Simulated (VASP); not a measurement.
# Na2Au: cell size and functional, part 2 of 2

Which functional gives which lattice for Na2Au? The starting structure is a measured crystal structure from the Crystallography Open Database. The first relaxation on each setting starts from this cell expanded by 3 % in volume.

VASP 6.6.1.

Results so far: PBEsol 24.47 Å³ an atom; LDA 23.11 Å³ an atom.

## (4) Relaxation with PBE

Level of this step: PBE; plane waves and PAW (Au, Na_pv) (VASP).

PBE, the usual starting point, adds the gradient of the density. This run starts from the cell of an earlier relaxation, which isn't shown; the restart sets up the plane waves anew.

INCAR

```
SYSTEM = Na2Au
PREC = Accurate
ENCUT = 450
EDIFF = 1E-06
NELM = 100
ISMEAR = 1
SIGMA = 0.15
LREAL = .FALSE.
ALGO = Normal
GGA = PE
NBANDS = 31
LASPH = .TRUE.
LORBIT = 11
LWAVE = .FALSE.
LCHARG = .FALSE.
KPAR = 8
IBRION = 2
NSW = 50
ISIF = 3
EDIFFG = -0.006
```

POSCAR

```
Na2Au
1.0
   -3.6739399776      3.6739399776      2.8511613869
    3.6739399776     -3.6739399776      2.8511613869
    3.6739399776      3.6739399776     -2.8511613869
Au Na
2 4
Direct
    0.2500000000      0.2500000000      0.0000000000
    0.7500000000      0.7500000000      0.0000000000
    0.3276061600      0.1723938400      0.5000000000
    0.8276061600      0.3276061600      0.1552123199
    0.6723938400      0.8276061600      0.5000000000
    0.1723938400      0.6723938400      0.8447876801
```

KPOINTS

```
Automatic mesh
0
Gamma
8 8 8
0 0 0
```

The projector-augmented-wave data sets are Au and Na_pv (PBE family, release 64).

The run is started by

```sh
> mpirun -np 8 vasp_std
```

Log:

```text
[banner, memory and clock lines left out]
running    8 mpi-ranks, on    1 nodes
[...]
[... a notice as in an earlier step ...]

 LDA part: xc-table for (Slater+PW92), standard interpolation
 POSCAR, INCAR and KPOINTS ok, starting setup
[...]
entering main loop
       N       E                     dE             d eps       ncg     rms          rms(c)
DAV:   1     0.445467750177E+03    0.44547E+03   -0.23377E+04  3658   0.158E+03
DAV:   2     0.215585357656E+02   -0.42391E+03   -0.40700E+03  3763   0.432E+02
DAV:   3    -0.131608442897E+02   -0.34719E+02   -0.33259E+02  4524   0.132E+02
DAV:   4    -0.140090390140E+02   -0.84819E+00   -0.84311E+00  3910   0.205E+01
[...]
DAV:  10    -0.133996849782E+02    0.19354E-03   -0.88567E-04  4178   0.193E-01    0.204E-02
DAV:  11    -0.133996857132E+02   -0.73501E-06   -0.29642E-05  4147   0.383E-02    0.675E-03
DAV:  12    -0.133996863419E+02   -0.62869E-06   -0.30516E-06  3673   0.133E-02
   1 F= -.13399686E+02 E0= -.13399622E+02  d E =-.133997E+02
[...]
reached required accuracy - stopping structural energy minimisation
```

Wall time 26 s (8 MPI ranks of AMD EPYC 9R14 (Zen 4), shared host); peak memory 3 GiB.

OUTCAR, selected parts (step 4):

```text
  Total        0.0177712      0.0177712      0.0333406      0.0000000      0.0000000      0.0000000
  in kB        0.1849615      0.1849615      0.3470070      0.0000000      0.0000000      0.0000000
  external PRESSURE =       0.2389767 kB  Pullay stress =       0.0000000 kB

 POSITION                                       TOTAL-FORCE (eV/Angst)
 -----------------------------------------------------------------------------------
      0.00000      0.00000      1.42558         0.000000      0.000000      0.000000
      0.00000      0.00000      4.27674         0.000000     -0.000000      0.000000
      1.26673      2.40721      0.00000        -0.000480      0.000480      0.000000
     -1.26673      2.40721      2.85116         0.000480      0.000480     -0.000000
      2.40721      1.26673      2.85116         0.000480     -0.000480     -0.000000
      4.94067      1.26673     -0.00000        -0.000480     -0.000480      0.000000
 -----------------------------------------------------------------------------------
    total drift:                                0.000000      0.000000      0.000000

  FREE ENERGIE OF THE ION-ELECTRON SYSTEM (eV)
  ---------------------------------------------------
  free  energy   TOTEN  =       -13.3996863419 eV

  energy  without entropy=      -13.3994928069  energy(sigma->0) =      -13.39962183

[... 2 parts as in an earlier step ...]

[... 2 further parts left out ...]
[key lines of the parts left out:]
E-fermi :   2.6173
```

With PBE the relaxed cell holds 25.656 Å³ an atom, +1.35 % against the measured cell, with a = 7.348 Å and c = 5.702 Å. That is +4.86 % from PBEsol.

## (5) Relaxation with PBEsol + D3(BJ)

D3 with Becke-Johnson damping keeps a finite attraction at short range. This run starts from the cell of an earlier relaxation, which isn't shown; the restart sets up the plane waves anew.

Changes to INCAR since step 4:

```diff
@@ -9,3 +9,4 @@
 ALGO = Normal
-GGA = PE
+GGA = PS
+IVDW = 12
 NBANDS = 31
```

POSCAR

```
Na2Au
1.0
   -3.5256688732      3.5256688732      2.7465507248
    3.5256688732     -3.5256688732      2.7465507248
    3.5256688732      3.5256688732     -2.7465507248
Au Na
2 4
Direct
    0.2500000000      0.2500000000      0.0000000000
    0.7500000000      0.7500000000      0.0000000000
    0.3322926515      0.1677073485      0.5000000000
    0.8322926515      0.3322926515      0.1645853029
    0.6677073485      0.8322926515      0.5000000000
    0.1677073485      0.6677073485      0.8354146971
```

KPOINTS is that of step 4.

The run is started by

```sh
> mpirun -np 8 vasp_std
```

Log:

```text
[banner, memory and clock lines left out]
running    8 mpi-ranks, on    1 nodes
[...]
[... a notice as in an earlier step ...]

 [... a notice as in an earlier step ...]

 LDA part: xc-table for (Slater+PW92), standard interpolation
 POSCAR, INCAR and KPOINTS ok, starting setup
[...]
entering main loop
       N       E                     dE             d eps       ncg     rms          rms(c)
DAV:   1     0.464249080844E+03    0.46425E+03   -0.23620E+04  3665   0.165E+03
DAV:   2     0.204401305769E+02   -0.44381E+03   -0.42590E+03  3813   0.457E+02
DAV:   3    -0.146922689929E+02   -0.35132E+02   -0.33740E+02  4465   0.136E+02
DAV:   4    -0.155051752870E+02   -0.81291E+00   -0.81163E+00  3911   0.211E+01
[...]
DAV:  10    -0.146928402261E+02    0.96659E-04   -0.61662E-04  4628   0.161E-01    0.221E-02
DAV:  11    -0.146928358325E+02    0.43936E-05   -0.26922E-05  4147   0.439E-02    0.717E-03
DAV:  12    -0.146928360399E+02   -0.20742E-06   -0.26355E-06  3424   0.138E-02
   1 F= -.16538685E+02 E0= -.16538345E+02  d E =-.165387E+02
[...]
N       E                     dE             d eps       ncg     rms          rms(c)
DAV:   1    -0.146914993915E+02    0.13364E-02   -0.95642E-03  4183   0.105E+00    0.142E-01
DAV:   2    -0.146911047507E+02    0.39464E-03   -0.14596E-03  3924   0.290E-01    0.548E-02
DAV:   3    -0.146910774122E+02    0.27339E-04   -0.47666E-05  4076   0.623E-02    0.304E-02
DAV:   4    -0.146910646038E+02    0.12808E-04   -0.14506E-05  4536   0.391E-02    0.377E-03
DAV:   5    -0.146910640357E+02    0.56811E-06   -0.65173E-07  2125   0.976E-03
   2 F= -.16538726E+02 E0= -.16538379E+02  d E =-.414856E-04
 trial-energy change:   -0.000041  1 .order   -0.000021   -0.000040   -0.000002
 step:   1.0114(harm=  1.0493)  dis= 0.00009  next Energy=   -16.538726 (dE=-0.415E-04)
 reached required accuracy - stopping structural energy minimisation
```

It took 31 s on 8 MPI ranks; peak memory 2.9 GiB.

Parts of OUTCAR (step 5):

```text
 Edisp (eV)   -1.84585

 Edisp (eV)   -1.84766

  Total      -0.00804    -0.00804     0.00776     0.00000     0.00000     0.00000
  in kB      -0.09436    -0.09436     0.09114     0.00000     0.00000     0.00000
  external pressure =       -0.03 kB  Pullay stress =        0.00 kB

 POSITION                                       TOTAL-FORCE (eV/Angst)
 -----------------------------------------------------------------------------------
      0.00000      0.00000      1.37273         0.000000      0.000000     -0.000000
      0.00000      0.00000      4.11818         0.000000      0.000000     -0.000000
      1.18233      2.34238      0.00000         0.000814     -0.000814     -0.000000
     -1.18233      2.34238      2.74545        -0.000814     -0.000814     -0.000000
      2.34238      1.18233      2.74545        -0.000814      0.000814     -0.000000
      4.70705      1.18233     -0.00000         0.000814      0.000814      0.000000
 -----------------------------------------------------------------------------------
    total drift:                                0.000000     -0.000000      0.000000

  FREE ENERGIE OF THE ION-ELECTRON SYSTEM (eV)
  ---------------------------------------------------
  free  energy   TOTEN  =       -16.5387263213 eV

  energy  without entropy=      -16.5376834568  energy(sigma->0) =      -16.53837870

[... 2 parts as in an earlier step ...]

[... 2 further parts left out ...]
[key lines of the parts left out:]
E-fermi :   3.2385
```

With PBEsol + D3(BJ) the relaxed cell holds 22.739 Å³ an atom, -10.17 % against the measured cell, with a = 7.049 Å and c = 5.491 Å. That is -7.07 % from PBEsol.

## (6) Relaxation with r2SCAN

r2SCAN adds the kinetic-energy density, costs more than a GGA and is run with LASPH. This run starts from the cell of an earlier relaxation, which isn't shown and was stopped at its time limit.

Changes to INCAR since step 5:

```diff
@@ -9,6 +9,5 @@
 ALGO = Normal
-GGA = PS
-IVDW = 12
+METAGGA = R2SCAN
+LASPH = .TRUE.
 NBANDS = 31
-LASPH = .TRUE.
 LORBIT = 11
```

POSCAR

```
Na2Au
1.0
   -3.6337031486      3.6337031486      2.8155716836
    3.6337031486     -3.6337031486      2.8155716836
    3.6337031486      3.6337031486     -2.8155716836
Au Na
2 4
Direct
    0.2500000000      0.2500000000      0.0000000000
    0.7500000000      0.7500000000      0.0000000000
    0.3267169920      0.1732830080      0.5000000000
    0.8267169920      0.3267169920      0.1534339840
    0.6732830080      0.8267169920      0.5000000000
    0.1732830080      0.6732830080      0.8465660160
```

KPOINTS is that of step 5.

The run is started by

```sh
> mpirun -np 8 vasp_std
```

Log:

```text
[banner, memory and clock lines left out]
running    8 mpi-ranks, on    1 nodes
[...]
[... a notice as in an earlier step ...]

 [... a notice as in an earlier step ...]

 LDA part: xc-table for (None), standard interpolation
 POSCAR, INCAR and KPOINTS ok, starting setup
[...]
entering main loop
       N       E                     dE             d eps       ncg     rms          rms(c)
DAV:   1     0.356796026455E+03    0.35680E+03   -0.24484E+04  3672   0.166E+03
DAV:   2    -0.910611869156E+02   -0.44786E+03   -0.43019E+03  3770   0.458E+02
DAV:   3    -0.126835326688E+03   -0.35774E+02   -0.34491E+02  4550   0.137E+02
DAV:   4    -0.127702533784E+03   -0.86721E+00   -0.86597E+00  3896   0.213E+01
[...]
DAV:  13    -0.117199243706E+03    0.79190E-05   -0.13563E-05  3613   0.258E-02    0.451E-03
DAV:  14    -0.117199239517E+03    0.41890E-05   -0.33869E-06  3356   0.155E-02    0.154E-03
DAV:  15    -0.117199239807E+03   -0.29018E-06   -0.26505E-07  2312   0.495E-03
   1 F= -.11719924E+03 E0= -.11719944E+03  d E =-.117199E+03
[... from here on, the cycles between the ionic steps are left out ...]
   2 F= -.11719977E+03 E0= -.11719996E+03  d E =-.528025E-03
   3 F= -.11719979E+03 E0= -.11719998E+03  d E =-.549290E-03
   4 F= -.11719984E+03 E0= -.11720003E+03  d E =-.601905E-03
   5 F= -.11719985E+03 E0= -.11720004E+03  d E =-.613798E-03
   6 F= -.11719989E+03 E0= -.11720007E+03  d E =-.647833E-03
   7 F= -.11719987E+03 E0= -.11720006E+03  d E =-.632788E-03
   8 F= -.11719991E+03 E0= -.11720010E+03  d E =-.389784E-04
   9 F= -.11719997E+03 E0= -.11720017E+03  d E =-.981852E-04
[...]
reached required accuracy - stopping structural energy minimisation
```

It took 10 min on 8 MPI ranks; peak memory 3.4 GiB; 83 min of CPU time.

From OUTCAR (step 6):

```text
  Total        0.0220655      0.0220655     -0.0083664      0.0000000      0.0000000      0.0000000
  in kB        0.2387760      0.2387760     -0.0905348      0.0000000      0.0000000      0.0000000
  external PRESSURE =       0.1290057 kB  Pullay stress =       0.0000000 kB

 POSITION                                       TOTAL-FORCE (eV/Angst)
 -----------------------------------------------------------------------------------
      0.00000      0.00000      1.40673         0.000000      0.000000     -0.000000
      0.00000      0.00000      4.22018         0.000000      0.000000     -0.000000
      1.25983      2.36733      0.00000         0.002506     -0.002506     -0.000000
     -1.25983      2.36733      2.81346        -0.002506     -0.002506     -0.000000
      2.36733      1.25983      2.81346        -0.002506      0.002506      0.000000
      4.88699      1.25983      0.00000         0.002506      0.002506     -0.000000
 -----------------------------------------------------------------------------------
    total drift:                               -0.000000     -0.000000      0.000000

  FREE ENERGIE OF THE ION-ELECTRON SYSTEM (eV)
  ---------------------------------------------------
  free  energy   TOTEN  =      -117.1999707807 eV

  energy  without entropy=     -117.2005780425  energy(sigma->0) =     -117.20017320

[... 2 parts as in an earlier step ...]

[... 2 further parts left out ...]
[key lines of the parts left out:]
E-fermi :   2.8404
```

Logs of long relaxations may skip ionic steps without a mark.

With r2SCAN the relaxed cell holds 24.676 Å³ an atom, -2.52 % against the measured cell, with a = 7.254 Å and c = 5.627 Å. That is +0.85 % from PBEsol.

## (7) Relaxation with r2SCAN + rVV10

rVV10 adds a nonlocal correlation energy for dispersion. This run starts from the cell of an earlier relaxation, which isn't shown and was stopped at its time limit.

Changes to INCAR since step 6:

```diff
@@ -10,2 +10,6 @@
 METAGGA = R2SCAN
+LUSE_VDW = .TRUE.
+IVDW_NL = 2
+BPARAM = 11.95
+CPARAM = 0.0093
 LASPH = .TRUE.
```

POSCAR

```
Na2Au
1.0
   -3.5818527622      3.5818527622      2.8192912455
    3.5818527622     -3.5818527622      2.8192912455
    3.5818527622      3.5818527622     -2.8192912455
Au Na
2 4
Direct
    0.2500000000      0.2500000000      0.0000000000
    0.7500000000      0.7500000000      0.0000000000
    0.3343007184      0.1656992816      0.5000000000
    0.8343007184      0.3343007184      0.1686014369
    0.6656992816      0.8343007184      0.5000000000
    0.1656992816      0.6656992816      0.8313985631
```

KPOINTS is that of step 6.

The run is started by

```sh
> mpirun -np 8 vasp_std
```

Log:

```text
[banner, memory and clock lines left out]
running    8 mpi-ranks, on    1 nodes
[...]
[... a notice as in an earlier step ...]

|                                                                             |
|               ----> ADVICE to this user running VASP <----                  |
|                                                                             |
|     You have switched on vdW-DFT.                                           |
|     This routine was written and supplied by Jiri Klimes. We recommend      |
|     that you carefully read and cite the following publications:            |
|       J. Klimes, D.R. Bowler, A. Michelides                                 |
|          J. Phys.: Cond Matt. 22 022201 (2010)                              |
|       J. Klimes, D.R. Bowler, A. Michelides                                 |
|          Phys. Rev. B. 83, 195131 (2011)                                    |
|     and references therein.                                                 |
[...]
Total rVV10 correction in eV:      1.7251448    56.3809864
Total rVV10 correction in eV:      1.7251448    56.3809864
Total rVV10 correction in eV:      1.7251448    56.3809864
Total rVV10 correction in eV:      1.7251448    56.3809864
Total rVV10 correction in eV:      1.7251448    56.3809864
Total rVV10 correction in eV:      1.7251448    56.3809864
Total rVV10 correction in eV:      1.7251448    56.3809864
Total rVV10 correction in eV:      1.7251448    56.3809864
   1 F= -.11544274E+03 E0= -.11544304E+03  d E =-.115443E+03
[... from here on, the cycles between the ionic steps are left out ...]
   2 F= -.11545055E+03 E0= -.11545084E+03  d E =-.781036E-02
   3 F= -.11545439E+03 E0= -.11545465E+03  d E =-.116577E-01
   4 F= -.11545589E+03 E0= -.11545597E+03  d E =-.131567E-01
   5 F= -.11546152E+03 E0= -.11546158E+03  d E =-.562137E-02
   6 F= -.11546277E+03 E0= -.11546277E+03  d E =-.687806E-02
   7 F= -.11546425E+03 E0= -.11546427E+03  d E =-.835313E-02
   8 F= -.11546483E+03 E0= -.11546486E+03  d E =-.893505E-02
   9 F= -.11546582E+03 E0= -.11546595E+03  d E =-.986340E-03
[...]
soft stop encountered!  aborting job ...
  10 F= -.11546610E+03 E0= -.11546632E+03  d E =-.127038E-02
[...]
opt :   1.7568  next Energy=  -115.466100 (dE=-0.127E-02)
 deleting file STOPCAR
```

Run time: 25 min. Hardware: 8 MPI ranks; peak memory 4.8 GiB.

The run was stopped at its time limit, after 10 ionic steps.

## (8) Comparison

```csv
level,ended,volume (Å³/atom),against the measured cell (%),a (Å),c (Å),pressure left (GPa),core minutes
PBEsol,converged,24.468,-3.34,7.2677,5.5589,0.01,36.5
LDA,converged,23.113,-8.7,7.1075,5.4905,-0.03,34.8
PBE,converged,25.656,1.35,7.3479,5.7023,0.02,22.0
PBEsol + D3(BJ),converged,22.739,-10.17,7.0494,5.4909,0.0,33.2
r2SCAN,converged,24.676,-2.52,7.2543,5.6269,0.01,286.0
r2SCAN + rVV10,cut off by time,-,-,-,-,-,409.0
```

Core minutes are wall time times ranks, summed over the relaxations behind a row (those for a bulk modulus apart), on shared hosts.

## (9) Results

```yaml
volume_pbesol: 24.47 Å³/atom
volume_lda: 23.11 Å³/atom
volume_pbe: 25.66 Å³/atom
volume_pbesol_d3_bj: 22.74 Å³/atom
volume_r2scan: 24.68 Å³/atom
```

**Reading.** Across 5 levels the volume of Na2Au spans 12.8 %, from 22.74 Å³ an atom (PBEsol + D3(BJ)) to 25.66 Å³ (PBE). Against the measured volume of the starting structure, PBE comes nearest (+1.3 %) and PBEsol + D3(BJ) lies farthest (-10.2 %). The measured cell holds zero-point expansion and, unless it was taken cold, thermal expansion, which the runs lack, so small differences decide nothing. Adding D3(BJ) to PBEsol changes the volume by -7.1 %. Spin-orbit coupling is left out of all runs, which can matter with elements this heavy. All runs keep the symmetry of the start, so they can't find a distortion of lower symmetry. No result to use came from r2SCAN + rVV10. Further runs on this material are not shown.

[Lines on the potential files, build, host, timing and source positions are cut from VASP's logs without a mark.]

[Logs are printed without paths, hosts, clocks, repeated set-up lines and the standing remarks that a program may print on its own settings, such as how far it seeks lower states.]

[Hosts, paths, dates, database ids (printed as entryN), source tags and the programs' standing remarks are cut or masked in the printed files.]
